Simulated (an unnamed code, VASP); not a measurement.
**BaZrO3: VASP beside the unnamed code**

Wanted: the spread between two codes on one cell, functional and k mesh.

Calculated with the unnamed code; plane waves, with VASP 6.6.1 beside it; single point at r2SCAN.

## 1. The starting structure

It takes space group Pm-3m (No. 221, cubic). Conventional cell: a = 4.191 Å, b = 4.191 Å, c = 4.191 Å, α = 90.00°, β = 90.00°, γ = 90.00°. Nearest to Ba lie 12 O at 2.96 Å. Zr has 6 O at 2.10 Å nearest. Nearest to O lie 2 Zr at 2.10 Å and 4 Ba at 2.96 Å. Farther neighbours and most contacts between anions are not listed.

## 2. VASP: single point, r2SCAN

With cell and atoms fixed, the geometry can't cause a difference; cores, projectors, grids and the points listed under the comparison can.

Lines of VASP's logs that name or quote its potential files are left out.

INCAR

```
SYSTEM = BaZrO3
PREC = Accurate
ENCUT = 520
EDIFF = 1E-07
NELM = 100
ISMEAR = 0
SIGMA = 0.01
LREAL = .FALSE.
ALGO = Normal
METAGGA = R2SCAN
LASPH = .TRUE.
NBANDS = 26
LORBIT = 11
LWAVE = .FALSE.
LCHARG = .FALSE.
KPAR = 2
```

POSCAR

```
BaZrO3
1.0
    4.1913400000      0.0000000000      0.0000000000
    0.0000000000      4.1913400000      0.0000000000
    0.0000000000      0.0000000000      4.1913400000
Ba Zr O
1 1 3
Direct
    0.0000000000      0.0000000000      0.0000000000
    0.5000000000      0.5000000000      0.5000000000
    0.0000000000      0.5000000000      0.5000000000
    0.5000000000      0.0000000000      0.5000000000
    0.5000000000      0.5000000000      0.0000000000
```

KPOINTS

```
Automatic mesh
0
Gamma
6 6 6
0 0 0
```

The projector-augmented-wave data sets are Ba_sv, Zr_sv and O (PBE family, release 64).

Started as:

```console
> mpirun -np 2 vasp_std
```

Numbers of over 12 decimals in the logs are rounded to 6 here.

What it wrote:

```text
[banner, memory and clock lines left out]
running    2 mpi-ranks, on    1 nodes
 distrk:  each k-point on    1 cores,    2 groups
 distr:  one band on    1 cores,    1 groups

 POSCAR found type information on POSCAR BaZrO
 POSCAR found :  3 types and       5 ions
|                                                                             |
|               ----> ADVICE to this user running VASP <----                  |
|                                                                             |
|     You enforced a specific xc type in the INCAR file but a different       |
|     [... a line on the potential file left out ...]
|     I HOPE YOU KNOW WHAT YOU ARE DOING!                                     |
|                                                                             |

 LDA part: xc-table for (None), standard interpolation
 POSCAR, INCAR and KPOINTS ok, starting setup
 FFT: planning ... GRIDC
 FFT: planning ... GRID_SOFT
 FFT: planning ... GRID
 WAVECAR not read
 entering main loop
       N       E                     dE             d eps       ncg     rms          rms(c)
DAV:   1     0.277313576303E+03    0.27731E+03   -0.22788E+04  1040   0.156E+03
DAV:   2    -0.842788426388E+02   -0.36159E+03   -0.35330E+03  1292   0.382E+02
DAV:   3    -0.106544354507E+03   -0.22266E+02   -0.22206E+02  1730   0.894E+01
DAV:   4    -0.107187152782E+03   -0.64280E+00   -0.64142E+00  1446   0.119E+01
DAV:   5    -0.107200535879E+03   -0.13383E-01   -0.13381E-01  1534   0.135E+00    0.298E+01
DAV:   6    -0.846856535378E+02    0.22515E+02   -0.25077E+01  1352   0.378E+01    0.105E+01
DAV:   7    -0.850529424464E+02   -0.36729E+00   -0.20167E+00  1392   0.882E+00    0.553E+00
DAV:   8    -0.851645688739E+02   -0.11163E+00   -0.10192E+00  1138   0.649E+00    0.191E+00
DAV:   9    -0.850941403037E+02    0.70429E-01   -0.33210E-01  1166   0.318E+00    0.363E-01
DAV:  10    -0.850961296663E+02   -0.19894E-02   -0.11641E-02  1430   0.737E-01    0.225E-01
DAV:  11    -0.850968168574E+02   -0.68719E-03   -0.10572E-02  1202   0.588E-01    0.189E-01
DAV:  12    -0.850963978832E+02    0.41897E-03   -0.14995E-03  1150   0.233E-01    0.478E-02
DAV:  13    -0.850963713459E+02    0.26537E-04   -0.16236E-04  1366   0.696E-02    0.863E-03
DAV:  14    -0.850963722683E+02   -0.92234E-06   -0.84479E-06  1518   0.182E-02    0.437E-03
DAV:  15    -0.850963719745E+02    0.29375E-06   -0.35947E-07  1076   0.367E-03    0.335E-03
DAV:  16    -0.850963712812E+02    0.69328E-06   -0.62034E-07  1036   0.456E-03    0.340E-04
DAV:  17    -0.850963713937E+02   -0.11250E-06   -0.27581E-08   614   0.119E-03    0.209E-04
DAV:  18    -0.850963714208E+02   -0.27079E-07   -0.44016E-09   606   0.410E-04
   1 F= -.85096371E+02 E0= -.85096371E+02  d E =-.306675E-25
```

Hardware: 2 MPI ranks of AMD EPYC 7R43 (Zen 3), shared host.

OUTCAR, selected parts (step 2):

```text
ion  position               nearest neighbor table
   1  0.000  0.000  0.000-   3 2.96   4 2.96   5 2.96   3 2.96   4 2.96   3 2.96   5 2.96   3 2.96
                             4 2.96   5 2.96   4 2.96   5 2.96   2 3.63   2 3.63   2 3.63   2 3.63
   2  0.500  0.500  0.500-   3 2.10   4 2.10   5 2.10   5 2.10   4 2.10   3 2.10   1 3.63   1 3.63
                             1 3.63   1 3.63   1 3.63   1 3.63   1 3.63   1 3.63
   3  0.000  0.500  0.500-   2 2.10   2 2.10   1 2.96   1 2.96   1 2.96   1 2.96
   4  0.500  0.000  0.500-   2 2.10   2 2.10   1 2.96   1 2.96   1 2.96   1 2.96
   5  0.500  0.500  0.000-   2 2.10   2 2.10   1 2.96   1 2.96   1 2.96   1 2.96

  LATTYP: Found a simple cubic cell.
 ALAT       =     4.1913400000

 Subroutine GETGRP returns: Found 48 space group operations
 (whereof 48 operations were pure point group operations)

The static configuration has the point symmetry O_h .

 Found     20 irreducible k-points:

   k-points           NKPTS =     20   k-points in BZ     NKDIM =     20   number of bands    NBANDS=     26

   dimension x,y,z NGX =    32 NGY =   32 NGZ =   32
   dimension x,y,z NGXF=    64 NGYF=   64 NGZF=   64

   ENCUT  =  520.0 eV  38.22 Ry    6.18 a.u.   7.79  7.79  7.79*2*pi/ulx,y,z

   NELECT =      40.0000    total number of electrons

 k-points in reciprocal lattice and weights: Automatic mesh
   0.00000000  0.00000000  0.00000000       0.005
   0.16666667  0.00000000  0.00000000       0.028
   0.33333333  0.00000000  0.00000000       0.028
   0.50000000  0.00000000  0.00000000       0.014
   0.16666667  0.16666667  0.00000000       0.056
   0.33333333  0.16666667  0.00000000       0.111
   0.50000000  0.16666667  0.00000000       0.056
   0.33333333  0.33333333  0.00000000       0.056
   0.50000000  0.33333333  0.00000000       0.056
[...]
0.50000000  0.50000000  0.33333333       0.028
   0.50000000  0.50000000  0.50000000       0.005

 average (electrostatic) potential at core
       1 -38.7466       2 -83.5074       3 -72.9598       4 -72.9598       5 -72.9598

 E-fermi :   3.5549

 k-point     1 :       0.0000    0.0000    0.0000
  band No.  band energies     occupation
    ...
     16       2.4714      2.00000
     17       2.4714      2.00000
     18       3.2405      2.00000
     19       3.2405      2.00000
     20       3.2405      2.00000
     21       7.1879      0.00000
     22       7.1879      0.00000
     23       7.1879      0.00000
     24       8.6538      0.00000
     25       8.6538      0.00000
    ...

 k-point     2 :       0.1667    0.0000    0.0000
  band No.  band energies     occupation
    ...
     16       2.2396      2.00000
     17       2.2817      2.00000
     18       2.6046      2.00000
     19       3.1536      2.00000
     20       3.1536      2.00000
     21       7.2842      0.00000
     22       7.7869      0.00000
     23       7.7869      0.00000
     24       9.0869      0.00000
     25       9.1168      0.00000
    ...

 k-point     3 :       0.3333    0.0000    0.0000
  band No.  band energies     occupation
    ...
     16       1.8868      2.00000
     17       1.9315      2.00000
     18       1.9482      2.00000
     19       3.0409      2.00000
     20       3.0409      2.00000
     21       7.5025      0.00000
     22       9.0094      0.00000
     23       9.0094      0.00000
     24       9.9758      0.00000
     25      10.1663      0.00000
    ...

  Total        1.2475881      1.2475881      1.2475881     -0.0000000     -0.0000000      0.0000000
  in kB       27.1470802     27.1470802     27.1470802     -0.0000000     -0.0000000      0.0000000
  external PRESSURE =      27.1470802 kB  Pullay stress =       0.0000000 kB

  energy-cutoff  :      520.00
  volume of cell :       73.63
      direct lattice vectors                 reciprocal lattice vectors
     4.191340000  0.000000000  0.000000000     0.238587182  0.000000000  0.000000000
     0.000000000  4.191340000  0.000000000     0.000000000  0.238587182  0.000000000
     0.000000000  0.000000000  4.191340000     0.000000000  0.000000000  0.238587182

 POSITION                                       TOTAL-FORCE (eV/Angst)
 -----------------------------------------------------------------------------------
      0.00000      0.00000      0.00000         0.000000      0.000000      0.000000
      2.09567      2.09567      2.09567         0.000000      0.000000      0.000000
      0.00000      2.09567      2.09567         0.000000      0.000000      0.000000
      2.09567      0.00000      2.09567         0.000000      0.000000      0.000000
      2.09567      2.09567      0.00000         0.000000      0.000000      0.000000
 -----------------------------------------------------------------------------------
    total drift:                                0.000000     -0.000000     -0.000000

  FREE ENERGIE OF THE ION-ELECTRON SYSTEM (eV)
  ---------------------------------------------------
  free  energy   TOTEN  =       -85.0963714208 eV

  energy  without entropy=      -85.0963714208  energy(sigma->0) =      -85.09637142

 total charge
# of ion       s       p       d       tot
------------------------------------------
    1        2.011   5.649   0.248   7.908
    2        2.192   6.086   1.362   9.640
    3        1.565   3.517   0.000   5.082
    4        1.565   3.517   0.000   5.082
    5        1.565   3.517   0.000   5.082
--------------------------------------------------
tot          8.899  22.285   1.610  32.794

[... 3 further parts left out ...]
```

Harder data sets than Ba_sv exist (the GW ones), and pressures, volumes and forces can shift noticeably with them.

## 3. The unnamed code: single point, r2SCAN

The unnamed code runs on its default PAW (the set named soft_2) files.

The same cell, functional, mesh and smearing now go to the unnamed code, which takes its cutoff from its data sets.

input.yaml

```yaml
crystal:
  lattice:
    - [4.19134, 0.0, 0.0]
    - [0.0, 4.19134, 0.0]
    - [0.0, 0.0, 4.19134]
  atoms:
    - { symbol: Ba, position: [0.0, 0.0, 0.0] }
    - { symbol: Zr, position: [0.5, 0.5, 0.5] }
    - { symbol: O, position: [0.0, 0.5, 0.5] }
    - { symbol: O, position: [0.5, 0.0, 0.5] }
    - { symbol: O, position: [0.5, 0.5, 0.0] }
hamiltonian:
  xc: r2scan
  pseudopotentials: { kind: paw }
kpoints:
  mp_grid: { grid: [6, 6, 6] }
scf:
  occupations: { method: gaussian, width: 0.01 }
  n_extra_bands: 5
output:
  forces: true
  stress: true
  eigenvalues: true
```

Started as:

```console
> dft run input.yaml --threads 2 --pin off --max-ram 4608MiB --backend cpu --events-out ev --progress --plain --runs-dir out
```

What it wrote:

```text
scf.n_extra_bands = 5 over 20 filled bands (N_el = 40.0): the run solves 25 bands
Engine: dft, aarch64-unknown-linux-gnu
Pseudopotentials: kind: paw
Pseudopotential: Ba, paw, valence charge 10, recommended cutoff 500 eV (meta_gga), Ba.paw
Pseudopotential: Zr, paw, valence charge 12, recommended cutoff 500 eV (meta_gga), Zr.paw
Pseudopotential: O, paw, valence charge 6, recommended cutoff 500 eV (meta_gga), O.paw
Functional definition: r2SCAN
  parameter k0 = 0.174
  parameter k1 = 0.065
  parameter a1 = 4.9479
  exchange = r2scan_x(k0 = k0, k1 = k1, a1 = a1)
  correlation = r2scan_c
Crystal: 5 atoms, lattice volume = 73.631 Å³
Basis set: ecut = 500 eV, 1863 PW (Γ), exchange–correlation on 128×128×128 points (64 copies of the dense FFT grid, shifted against one another)
Bands: 25, of which v1, the nominal top of the filled ones, is band 20 counted from 1 (19 counted from 0)
Symmetry: 48 space group operations
Space group: Pm-3m (ITA 221), of the structure as read, at distance tolerance 4.2e-5 Å
k-points: 20 of 216
Non-local potential: Ba, projectors of the file, l = 0: 3, l = 1: 2, l = 2: 2, l = 3: 2
Non-local potential: Zr, projectors of the file, l = 0: 3, l = 1: 2, l = 2: 2, l = 3: 2
Non-local potential: O, projectors of the file, l = 0: 2, l = 1: 2, l = 2: 1
PAW form: soft (Blöchl's): semilocal exchange-correlation on the pseudo side does not see the compensation charge
PAW frozen core: Ba, regenerated for the run's functional (the file was generated under x = pbe(κ = 0.804, μ = 0.219515), c = pbe(β = 0.066725))
PAW frozen core: Zr, regenerated for the run's functional (the file was generated under x = pbe(κ = 0.804, μ = 0.219515), c = pbe(β = 0.066725))
PAW frozen core: O, regenerated for the run's functional (the file was generated under x = pbe(κ = 0.804, μ = 0.219515), c = pbe(β = 0.066725))
PAW one-centre angular grid: Ba, 302 points (default); XC on 160 Gauss nodes
PAW one-centre angular grid: Zr, 590 points (default); XC on 160 Gauss nodes
PAW one-centre angular grid: O, 302 points (default); XC on 160 Gauss nodes
Initial density: superposition of atomic densities (neutral atoms: chi_scale 0, normalization atom), corrected by the library's trained network
Initial wavefunctions: pseudopotential atomic-orbital guess
Functional: x = r2scan, c = r2scan; τ floored in thin density (d = 2e-4 eV/Å³)
SCF iter   1: F=—  HF=-11875.309225 eV  |F-HF|=—  |Δ(HF+E_count)|=         —  Δρ=1.17e-2  dr2=1.33e-1  dr2_τ=2.32e-1  ethr=1.77e-3  ⟨swp⟩=7.5  Hψ=2676  notcnv=0
preconditioner: auto → Resta (q_TF=auto, 2.464 Å⁻¹)  ε∞=3.4  [insulator: Δε(μ)=4.044 eV  Ē_g=17.184 eV  σ=0.010 eV  W_gap=1.00  n_scr=18 (ndim 8)  ℏωp=26.7 eV  f_vac=0.000  D(μ)=0.00/eV (n_scr^D=0)  ε∞_Penn≈3.4]
SCF iter   2: F=—  HF=-11875.421878 eV  |F-HF|=—  |Δ(HF+E_count)|=   1.13e-1  Δρ=5.71e-3  dr2=1.00e-2  dr2_τ=5.29e-3  ethr=3.31e-4  ⟨swp⟩=2.8  Hψ=1080  notcnv=0  defer=20
SCF iter   3: F=—  HF=-11875.420516 eV  |F-HF|=—  |Δ(HF+E_count)|=   1.36e-3  Δρ=2.35e-3  dr2=2.59e-3  dr2_τ=2.72e-4  ethr=2.50e-5  ⟨swp⟩=2.2  Hψ=960  notcnv=0  defer=20
SCF iter   4: F=—  HF=-11875.420049 eV  |F-HF|=—  |Δ(HF+E_count)|=   4.67e-4  Δρ=3.94e-4  dr2=6.01e-5  dr2_τ=1.23e-5  ethr=6.48e-6  ⟨swp⟩=3.0  Hψ=842  notcnv=0  defer=20
SCF iter   5: F=—  HF=-11875.420073 eV  |F-HF|=—  |Δ(HF+E_count)|=   2.39e-5  Δρ=8.43e-5  dr2=5.03e-6  dr2_τ=3.25e-7  ethr=1.50e-7  ⟨swp⟩=2.0  Hψ=792  notcnv=0  defer=20
SCF iter   6: F=—  HF=-11875.420074 eV  |F-HF|=—  |Δ(HF+E_count)|=   5.75e-7  Δρ=1.51e-5  dr2=1.64e-7  dr2_τ=2.09e-8  ethr=1.26e-8  ⟨swp⟩=2.0  Hψ=828  notcnv=0  defer=20
SCF iter   7: F=-11875.420074 eV  HF=-11875.420074 eV  |F-HF|=2.12e-9  |Δ(HF+E_count)|=   8.25e-9  Δρ=2.56e-6  dr2=5.31e-9  dr2_τ=4.47e-10  ethr=2.50e-10  ⟨swp⟩=9.8  Hψ=2303  notcnv=0
SCF 1 converged in 7 iterations: F = -11875.420074 eV  dr2 = 5.31e-9
  greatest PAW one-centre occupation: 0.991 electrons in one spin orbital (limit 2), on the Zr atom at site 1 (counted from 0), in its partial waves of l = 1
SCF converged after 7 iterations
Free energy (F): -11875.420074 eV
Harris-Foulkes:  -11875.420074 eV  (|F-HF|=2.12e-9)
Internal energy: -11875.420074 eV  (E = F + TS)
E sigma→0 (E₀):  -11875.420074 eV
Fermi energy:    11.400978 eV
--- Per-component energies (eV) ---
  E_band       = -120.253350
  E_kinetic    = 1036.561063
  E_local      = -1940.403743  (includes V_loc(G=0)·N_el)
  E_nonlocal   = 272.249129
  E_hartree    = 689.365656
  E_xc         = -538.524271
  E_vxc        = -683.257651  (∫ρ·V_xc dr)
  E_paw        = -8700.703892  (= ΣΔE_a)
  E_vpaw       = -224.430126  (= ΣTr[D̂ρ^β])
  E_aug_tail   = 0.003123  (compensation charges beyond the density's cutoff)
  E_vtau       = 40.291365  (kinetic-family band-sum trace: ∫τ·v_τ [+ j·A + Jᵃ·Aᵃ] dr)
  E_ewald      = -2693.776990
  E_core_change = -0.190148  (= ΣΔE_core)
  E_smearing   = -0.000000  (= −TS)
  E_closure    = 0.000000  (closes the sum)
  Σ components = -11875.420074   (vs F -11875.420074, Δ=0.00e0)
--- Forces (eV/Å), atoms counted from 1 ---
  atom   1  Ba    -0.00000000     0.00000000    -0.00000000
  atom   2  Zr     0.00000000     0.00000000    -0.00000000
  atom   3  O      0.00000000     0.00000000    -0.00000000
  atom   4  O      0.00000000    -0.00000000     0.00000000
  atom   5  O      0.00000000    -0.00000000    -0.00000000
  max |Σ_I F_I| component: 5.43e-29 eV/Å
--- Stress (GPa, compression-positive) ---
        1.633501      -0.000000       0.000000
        0.000000       1.633501       0.000000
        0.000000       0.000000       1.633501
  P = ⅓ Tr σ = 1.6335 GPa (16.335 kbar)
--- Band table (eV; the first three rows and the last of 20) ---
  k-point 0: bands = [... 16 lower, 8.4956, 9.3062, 9.3062, 9.3062, 13.2799, 13.2799, 13.2799, 14.7768, ... 1 higher]
  k-point 1: bands = [... 16 lower, 8.3224, 8.6736, 9.2197, 9.2197, 13.3615, 13.8687, 13.8687, 15.1932, ... 1 higher]
  k-point 2: bands = [... 16 lower, 8.0087, 8.0150, 9.1074, 9.1074, 13.5432, 15.0736, 15.0736, 16.0712, ... 1 higher]
  k-point 19: bands = [... 16 lower, 7.0104, 9.5221, 9.5221, 9.5221, 16.2235, 16.2235, 16.2235, 17.0728, ... 1 higher]
```

Run time: 5.8 s. Hardware: 2 threads of Arm Neoverse N1, shared host; peak memory 0.52 GiB.

The run ends at a pressure of 1.63 GPa.

## 4. Side by side

Known differences besides the potentials themselves: VASP keeps PBE cores, the unnamed code makes them for the functional; the cutoff is 500 eV in the unnamed code and 520 eV in VASP. Total energies have different zeros and are not compared.

Compared:

```tsv
quantity	unnamed code	VASP	difference
pressure (GPa)	1.63	2.71	-1.08
pressure without the unnamed code's Pulay correction (GPa)	1.57	2.71	-1.15
gap on the k mesh (eV)	3.758	3.703	+0.055
```

A gap on the mesh is an upper bound, since the band edges may lie between its points. The unnamed code's pressure holds a Pulay correction of 0.07 GPa; VASP's holds none.

## 5. What the set-up changes

Further runs change the set-up of one program: the unnamed code's method, potentials or start, or VASP's data sets, cutoff or form of LDA. The table gives the unnamed code less VASP for each quantity, since a change that brings one quantity closer may part another.

```tsv
run	pressure (GPa)	gap on the k mesh (eV)	pressure without the unnamed code's Pulay correction (GPa)
as above	-1.1	0.055	-1.1
cores kept as stored	-1.1	0.055	-1.2
The unnamed code's larger PAW set (cutoff 900 eV)	-1.1	0.050	
norm-conserving potentials (cutoff 1290 eV)	-1.1	0.051
```

Wall times of the further runs, in the table's order: the unnamed code 7.2 s, the unnamed code 19 s and the unnamed code 33 s, on 2 threads of Arm Neoverse N1, shared host.

## 6. Outcome

```yaml
difference_in_pressure_single_point_r2scan: -1.1 GPa
difference_in_gap_on_the_k_mesh_single_point_r2scan: 0.055 eV
```

The difference in pressure is -1.1 GPa (single point, r2SCAN), beyond the 1 GPa picked in this series as the mark of a large difference. For single point, r2SCAN, no further run moves any of the tabulated differences by more than a quarter of its size. 1 further run of this series is not shown here. Such differences can come from data sets, numerical settings and the points named under the comparisons, not from the functional's error against experiment.

[Lines on the potential files, build, host, timing and source positions are cut from VASP's logs without a mark.]

[Logs are printed without paths, hosts, clocks, repeated set-up lines and the standing remarks that a program may print on its own settings, such as how far it seeks lower states.]

[Hosts, paths, dates, database ids (printed as entryN), source tags and the programs' standing remarks are cut or masked in the printed files.]
